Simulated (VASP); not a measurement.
# Sc3SnB (Pm-3m) in VASP: further runs, part 2 of 2

VASP 6.6.1.

**4. Single point, r2SCAN**

This run uses another cell than the first one, of 19.70 Å³/atom, 1.043 times its volume.

The input, POSCAR:

```
Sc3SnB
1.0
    4.6180038200      0.0000000000      0.0000000000
    0.0000000000      4.6180038200      0.0000000000
    0.0000000000      0.0000000000      4.6180038200
Sc Sn B
3 1 1
Direct
    0.0000000000      0.5000000000      0.5000000000
    0.5000000000      0.0000000000      0.5000000000
    0.5000000000      0.5000000000      0.0000000000
    0.0000000000      0.0000000000      0.0000000000
    0.5000000000      0.5000000000      0.5000000000
```

The input, INCAR.step1:

```
SYSTEM = Sc3SnB
PREC     = Accurate       ! precision mode
ENCUT    = 520            ! plane-wave cutoff, eV
ISMEAR   = -1             ! smearing method
SIGMA    = 0.1            ! smearing width, eV
LREAL    = .FALSE.        ! projectors in reciprocal space
LASPH    = .TRUE.         ! aspherical terms in the spheres
NELM     = 60             ! most SCF steps
NBANDS   = 33             ! bands
GGA      = PE             ! functional
ALGO     = Normal         ! electronic algorithm
EDIFF    = 1E-4           ! SCF threshold, eV
LWAVE    = .TRUE.         ! write WAVECAR
LCHARG   = .FALSE.        ! write CHGCAR
```

The input, INCAR.step2:

```
SYSTEM = Sc3SnB
PREC     = Accurate       ! precision mode
ENCUT    = 520            ! plane-wave cutoff, eV
EDIFF    = 1E-6           ! SCF threshold, eV
ISMEAR   = -1             ! smearing method
SIGMA    = 0.1            ! smearing width, eV
LREAL    = .FALSE.        ! projectors in reciprocal space
LASPH    = .TRUE.         ! aspherical terms in the spheres
NELM     = 60             ! most SCF steps
ALGO     = Normal         ! electronic algorithm
ISIF     = 2              ! what is computed and relaxed
LWAVE    = .FALSE.        ! write WAVECAR
LCHARG   = .FALSE.        ! write CHGCAR
METAGGA  = R2SCAN         ! meta-GGA
LMIXTAU  = .TRUE.       
NBANDS   = 33             ! bands
ISTART   = 1
```

The input, KPOINTS:

```
Automatic mesh
0
G
  7 7 7
  0 0 0
```

Started as:

```bash
> cat potpaw_PBE.64/Sc_sv/POTCAR potpaw_PBE.64/Sn_d/POTCAR potpaw_PBE.64/B/POTCAR > POTCAR
> cp INCAR.step1 INCAR
> mpirun -np 1 vasp_std > vasp.out
> cp INCAR.step2 INCAR
> mpirun -np 1 vasp_std > vasp.out
```

It took 3 min on 1 thread of Intel Xeon 6975P-C, shared host; peak memory 0.26 GiB.

Results (log left out):

```yaml
Free_energy: -69.6649 eV
Pressure: 2.1 GPa
Band_gap_on_the_k_mesh: zero (band 25 reaches 5.50 eV, above the bottom of band 26 at 5.48 eV)
```

Levels at points of the mesh, in eV from the Fermi level:
```
           k point  band 23  band 24  band 25  band 26  band 27  band 28
(0.00, 0.00, 0.00)    -0.49    -0.49     0.05     0.05     0.05     2.42
```

Caveat: the PAW data sets were made with another functional, which shifts forces and pressure a little; spin-orbit coupling is left out, which moves the levels of the heavy elements.

**5. Single point, r2SCAN**

This run uses another cell than the first one, of 20.10 Å³/atom, 1.064 times its volume.

POSCAR: that of step 4 with these lines changed.

```diff
@@ -2,5 +2,5 @@
 1.0
-    4.6180038200      0.0000000000      0.0000000000
-    0.0000000000      4.6180038200      0.0000000000
-    0.0000000000      0.0000000000      4.6180038200
+    4.6492074911      0.0000000000      0.0000000000
+    0.0000000000      4.6492074911      0.0000000000
+    0.0000000000      0.0000000000      4.6492074911
 Sc Sn B
```

The input, INCAR.step1:

```
SYSTEM = Sc3SnB
PREC = Accurate
ENCUT = 520
ISMEAR = -1
SIGMA = 0.1
LREAL = .False.
LASPH = .True.
NELM = 60
NBANDS = 33
GGA = PE
ALGO = Normal
EDIFF = 1E-4
LWAVE = .True.
LCHARG = .False.
```

The input, INCAR.step2:

```
SYSTEM = Sc3SnB
PREC = Accurate
ENCUT = 520
EDIFF = 1E-7
ISMEAR = -1
SIGMA = 0.1
LREAL = .False.
LASPH = .True.
NELM = 60
ALGO = Normal
ISIF = 2
LWAVE = .False.
LCHARG = .True.
METAGGA = R2SCAN
LMIXTAU = .True.
LELF = .True.
LVHAR = .True.
NBANDS = 33
ISTART = 1
```

The input, KPOINTS:

```
Automatic mesh
0
Gamma
  7 7 7
  0 0 0
```

Potentials or basis: VASP PAW PBE potentials, release 64 (Sc_sv, Sn_d, B).

Started as:

```bash
> cat potpaw_PBE.64/Sc_sv/POTCAR potpaw_PBE.64/Sn_d/POTCAR potpaw_PBE.64/B/POTCAR > POTCAR
> cp INCAR.step1 INCAR
> mpirun -np 1 vasp_std > vasp.out
> cp INCAR.step2 INCAR
> mpirun -np 1 vasp_std > vasp.out
```

OUTCAR:

```text
SYSTEM = Sc3SnB
   PREC = Accurate
   ENCUT = 520
   EDIFF = 1E-7
   ISMEAR = -1
   LREAL = .False.
   LASPH = .True.
   NELM = 60
   ISIF = 2
   METAGGA = R2SCAN
   ISTART = 1

 ion  position               nearest neighbor table
   1  0.000  0.500  0.500-   5 2.32   5 2.32   4 3.29   2 3.29   3 3.29   4 3.29   2 3.29   4 3.29
                             4 3.29   2 3.29   3 3.29   3 3.29   3 3.29   2 3.29
   2  0.500  0.000  0.500-   5 2.32   5 2.32   4 3.29   1 3.29   3 3.29   4 3.29   1 3.29   3 3.29
                             3 3.29   3 3.29   1 3.29   4 3.29   4 3.29   1 3.29
   3  0.500  0.500  0.000-   5 2.32   5 2.32   4 3.29   1 3.29   1 3.29   2 3.29   2 3.29   2 3.29
                             4 3.29   2 3.29   1 3.29   4 3.29   1 3.29   4 3.29
   4  0.000  0.000  0.000-   1 3.29   2 3.29   3 3.29   1 3.29   2 3.29   1 3.29   3 3.29   1 3.29
                             2 3.29   3 3.29   2 3.29   3 3.29
   5  0.500  0.500  0.500-   1 2.32   2 2.32   3 2.32   3 2.32   2 2.32   1 2.32

  LATTYP: Found a simple cubic cell.
 ALAT       =     4.6492074911

  Lattice vectors:

 A1 = (   4.6492074911,   0.0000000000,   0.0000000000)
 A2 = (   0.0000000000,   4.6492074911,   0.0000000000)
 A3 = (   0.0000000000,   0.0000000000,   4.6492074911)

Analysis of symmetry for initial positions (statically):
=====================================================================
 Subroutine PRICEL returns:
 Original cell was already a primitive cell.

 Routine SETGRP: Setting up the symmetry group for a
 simple cubic supercell.

 Subroutine GETGRP returns: Found 48 space group operations
 (whereof 48 operations were pure point group operations)
 out of a pool of 48 trial point group operations.

The static configuration has the point symmetry O_h .

Analysis of symmetry for dynamics (positions and initial velocities):
=====================================================================
 Subroutine PRICEL returns:
 Original cell was already a primitive cell.

 Routine SETGRP: Setting up the symmetry group for a
 simple cubic supercell.

 Subroutine GETGRP returns: Found 48 space group operations
 (whereof 48 operations were pure point group operations)
 out of a pool of 48 trial point group operations.

The dynamic configuration has the point symmetry O_h .

 Subroutine INISYM returns: Found 48 space group operations
 (whereof 48 operations are pure point group operations),
 and found     1 'primitive' translations

----------------------------------------------------------------------------------------

                                     Primitive cell

  volume of cell :     100.4932

  direct lattice vectors                    reciprocal lattice vectors
     4.649207491  0.000000000  0.000000000     0.215090422  0.000000000  0.000000000
     0.000000000  4.649207491  0.000000000     0.000000000  0.215090422  0.000000000
     0.000000000  0.000000000  4.649207491     0.000000000  0.000000000  0.215090422

  length of vectors
     4.649207491  4.649207491  4.649207491     0.215090422  0.215090422  0.215090422

  position of ions in fractional coordinates (direct lattice)
     0.000000000  0.500000000  0.500000000
     0.500000000  0.000000000  0.500000000
     0.500000000  0.500000000  0.000000000
     0.000000000  0.000000000  0.000000000
[... 36 lines left out ...]
 Following reciprocal coordinates:
            Coordinates               Weight
  0.000000  0.000000  0.000000      1.000000
  0.142857  0.000000  0.000000      6.000000
  0.285714  0.000000  0.000000      6.000000
  0.428571  0.000000  0.000000      6.000000
  0.142857  0.142857  0.000000     12.000000
  0.285714  0.142857  0.000000     24.000000
[... 12 lines left out ...]
  0.428571  0.428571  0.285714     24.000000
  0.428571  0.428571  0.428571      8.000000
   k-points           NKPTS =     20   k-points in BZ     NKDIM =     20   number of bands    NBANDS=     33
   number of dos      NEDOS =    301   number of ions     NIONS =      5
   total plane-waves  NPLWV =  46656
   dimension x,y,z NGX =    36 NGY =   36 NGZ =   36
   dimension x,y,z NGXF=    72 NGYF=   72 NGZF=   72
   ions per type =               3   1   1
   NGX,Y,Z   is equivalent  to a cutoff of  12.87, 12.87, 12.87 a.u.
   NGXF,Y,Z  is equivalent  to a cutoff of  25.75, 25.75, 25.75 a.u.
 SYSTEM =  Sc3SnB
   PREC   = accura    normal or accurate (medium, high low for compatibility)
   ISTART =      1    job   : 0-new  1-cont  2-samecut
   ICHARG =      0    charge: 1-file 2-atom 10-const
   ISPIN  =      1    spin polarized calculation?
   LNONCOLLINEAR =      F non collinear calculations
   LSORBIT =      F    spin-orbit coupling
   LASPH  =      T    aspherical Exc in radial PAW
   ENCUT  =  520.0 eV  38.22 Ry    6.18 a.u.   8.64  8.64  8.64*2*pi/ulx,y,z
   NELM   =     60;   NELMIN=  2; NELMDL=  0     # of ELM steps
   EDIFF  = 0.1E-06   stopping-criterion for ELM
   LREAL  =      F    real-space projection
   EDIFFG = 0.1E-05   stopping-criterion for IOM
   NSW    =      0    number of steps for IOM
   IBRION =     -1    ionic relax: 0-MD 1-quasi-New 2-CG
   NFREE  =      0    steps in history (QN), initial steepest desc. (CG)
   ISIF   =      2    stress and relaxation
   ISYM   =      2    0-nonsym 1-usesym 2-fastsym
   POTIM  = 0.5000    time-step for ionic-motion
   TEBEG  =    0.0;   TEEND  =   0.0 temperature during run
   PSTRESS=    0.0 pullay stress
   NELECT =      50.0000    total number of electrons
   NUPDOWN=      -1.0000    fix difference up-down
   EMIN   =  10.00;   EMAX   =-10.00  energy-range for DOS
   EFERMI =   0.00;   METHOD = LEGACY
   ISMEAR =    -1;   SIGMA  =   0.10  broadening in eV -4-tet -1-fermi 0-gaus
   EFERMI_NEDOS =   21; number of points for ismear=-14 and -15
   IALGO  =     38    algorithm
   IMIX   =      4    mixing-type and parameters
     AMIX     =   0.40;   BMIX     =  1.00
     AMIX_MAG =   1.60;   BMIX_MAG =  1.00
  volume/ion in A,a.u.               =      20.10       135.63
  Fermi-wavevector in a.u.,A,eV,Ry     =   1.297237  2.451422 22.896199  1.682823
  Thomas-Fermi vector in A             =   2.428642
   LORBIT       =      0    0 simple, 1 ext, 2 COOP (PROOUT), +10 PAW based schemes
   METAGGA = R2SCAN    functional components
   LHFCALC =     F    Hartree Fock is set to
   AEXX    =    0.0000 exact exchange contribution
   IVDW    =     0    specifies the selected vdW correction
   LEPSILON=     F    determine dielectric tensor
   LRPA    =     F    only Hartree local field effects (RPA)
 non-spin polarized calculation
  energy-cutoff  :      520.00
  volume of cell :      100.49
 maximum number of plane-waves:      2726
 NGX is ok and might be reduce to    36
   NGX = 17   NGY = 17   NGZ = 17

 number of electron      49.9999968 magnetization

 Free energy of the ion-electron system (eV)
  ---------------------------------------------------
  ext. energy  EPLUGINS =         0.00000000
  ---------------------------------------------------
  free energy    TOTEN  =       -69.68020727 eV

  energy without entropy =      -69.64079903  energy(sigma->0) =      -69.66050315

 E-fermi :   5.3111     XC(G=0): -11.1539

 val. band max:        5.1885535295   @ k =   0.1429   0.0000   0.0000
 cond. band min:       5.3312611373   @ k =   0.1429   0.0000   0.0000
 fundamental gap:      0.1427076078
 Fermi energy:         5.3110908689

 k-point     1 :       0.0000    0.0000    0.0000
  band No.  band energies     occupation
      1     -46.0667      2.00000
      2     -46.0075      2.00000
      3     -46.0075      2.00000
      4     -23.8771      2.00000
      5     -23.8771      2.00000
      6     -23.8771      2.00000
[... 709 lines left out ...]
     32       8.2730      0.00000
     33       8.2832      0.00000

------------------------ aborting loop because EDIFF is reached ----------------------------------------

  FORCE on cell =-STRESS in cart. coord.  units (eV):
  Direction    XX          YY          ZZ          XY          YZ          ZX
  --------------------------------------------------------------------------------------
  -------------------------------------------------------------------------------------
  Total        0.1391015      0.1391015      0.1391015     -0.0000000     -0.0000000     -0.0000000
  in kB        2.2177146      2.2177146      2.2177146     -0.0000000     -0.0000000     -0.0000000
  external PRESSURE =       2.2177146 kB  Pullay stress =       0.0000000 kB

 VOLUME and BASIS-vectors are now :
 -----------------------------------------------------------------------------
  energy-cutoff  :      520.00
  volume of cell :      100.49
      direct lattice vectors                 reciprocal lattice vectors
     4.649207491  0.000000000  0.000000000     0.215090422  0.000000000  0.000000000
     0.000000000  4.649207491  0.000000000     0.000000000  0.215090422  0.000000000
     0.000000000  0.000000000  4.649207491     0.000000000  0.000000000  0.215090422

 POSITION                                       TOTAL-FORCE (eV/Angst)
 -----------------------------------------------------------------------------------
      0.00000      2.32460      2.32460         0.000000      0.000000      0.000000
      2.32460      0.00000      2.32460         0.000000      0.000000      0.000000
      2.32460      2.32460      0.00000         0.000000      0.000000      0.000000
      0.00000      0.00000      0.00000         0.000000      0.000000      0.000000
      2.32460      2.32460      2.32460         0.000000      0.000000      0.000000
 -----------------------------------------------------------------------------------
    total drift:                                0.000000      0.000000      0.000000

  FREE ENERGIE OF THE ION-ELECTRON SYSTEM (eV)
  ---------------------------------------------------
  free  energy   TOTEN  =       -69.6802072668 eV

  energy  without entropy=      -69.6407990266  energy(sigma->0) =      -69.66050315
```

Run time: 4 min. Hardware: 1 thread of Intel Xeon 6975P-C, shared host; peak memory 0.26 GiB.

What came out:

| Property | Result |
| --- | --- |
| Free energy | -69.6802 eV |
| Pressure | 0.2 GPa |
| Band gap on the k mesh | zero (band 25 reaches 5.37 eV, above the bottom of band 26 at 5.33 eV) |

Caveat: the PAW data sets were made with another functional, which shifts forces and pressure a little; spin-orbit coupling is left out, which moves the levels of the heavy elements.

**6. Single point, r2SCAN**

This run uses another cell than the first one, of 20.10 Å³/atom, 1.064 times its volume.

POSCAR: that of step 5 with these lines changed.

```diff
@@ -2,5 +2,5 @@
 1.0
-    4.6492074911      0.0000000000      0.0000000000
-    0.0000000000      4.6492074911      0.0000000000
-    0.0000000000      0.0000000000      4.6492074911
+    4.6492074900      0.0000000000      0.0000000000
+    0.0000000000      4.6492074900      0.0000000000
+    0.0000000000      0.0000000000      4.6492074900
 Sc Sn B
```

The input, INCAR.step1:

```
SYSTEM = Sc3SnB
  ALGO = Normal
  EDIFF = 1E-4
  ENCUT = 520
  GGA = PE
  ISMEAR = -1
  LASPH = .TRUE.
  LCHARG = .FALSE.
  LREAL = .FALSE.
  LWAVE = .TRUE.
  NBANDS = 33
  NELM = 80
  PREC = Accurate
  SIGMA = 0.1
```

The input, INCAR.step2:

```
SYSTEM = Sc3SnB
  ALGO = Normal
  EDIFF = 1E-7
  ENCUT = 520
  ISIF = 2
  ISMEAR = -1
  ISTART = 1
  LASPH = .TRUE.
  LCHARG = .FALSE.
  LMIXTAU = .TRUE.
  LREAL = .FALSE.
  LWAVE = .FALSE.
  METAGGA = R2SCAN
  NBANDS = 33
  NELM = 80
  PREC = Accurate
  SIGMA = 0.1
```

The input, KPOINTS:

```
k-points
0
G
  7 7 7
  0 0 0
```

Potentials or basis: VASP PAW PBE potentials, release 64 (Sc_sv, Sn_d, B).

Started as:

```bash
> cat potpaw_PBE.64/Sc_sv/POTCAR potpaw_PBE.64/Sn_d/POTCAR potpaw_PBE.64/B/POTCAR > POTCAR
> cp INCAR.step1 INCAR
> mpirun -np 1 vasp_std > vasp.out
> cp INCAR.step2 INCAR
> mpirun -np 1 vasp_std > vasp.out
```

It took 4 min on 1 thread of Intel Xeon 6975P-C, shared host; peak memory 0.26 GiB.

It converged, with:

```yaml
Free_energy: -69.6802 eV
Pressure: 0.2 GPa
Band_gap_on_the_k_mesh: zero (band 25 reaches 5.37 eV, above the bottom of band 26 at 5.33 eV)
```

Levels at points of the mesh, in eV from the Fermi level:
```csv
k point,band 23,band 24,band 25,band 26,band 27,band 28
"(0.00, 0.00, 0.00)",-0.48,-0.48,0.06,0.06,0.06,2.36
```

Caveat: the PAW data sets were made with another functional, which shifts forces and pressure a little; spin-orbit coupling is left out, which moves the levels of the heavy elements.

**7. The runs side by side**

```tsv
cell	gap on the mesh (eV)	pressure (GPa)
a = 4.554 Å, 5 atoms	none	6.4
a = 4.586 Å, 5 atoms	none	4.1
a = 4.618 Å, 5 atoms	none	2.1
a = 4.649 Å, 5 atoms	none	0.2
```

Alike in all rows: task single point; level r2SCAN; potentials or basis VASP PAW PBE potentials, release 64 (Sc_sv, Sn_d, B); no spin polarisation; k mesh 7 × 7 × 7; cutoff (eV) 520; smearing fermi-dirac 0.1 eV.

Caveats: the PAW data sets were made with another functional, which shifts forces and pressure a little; spin-orbit coupling is left out, which moves the levels of the heavy elements.

Absolute energies hang on the potentials; compare differences alone.
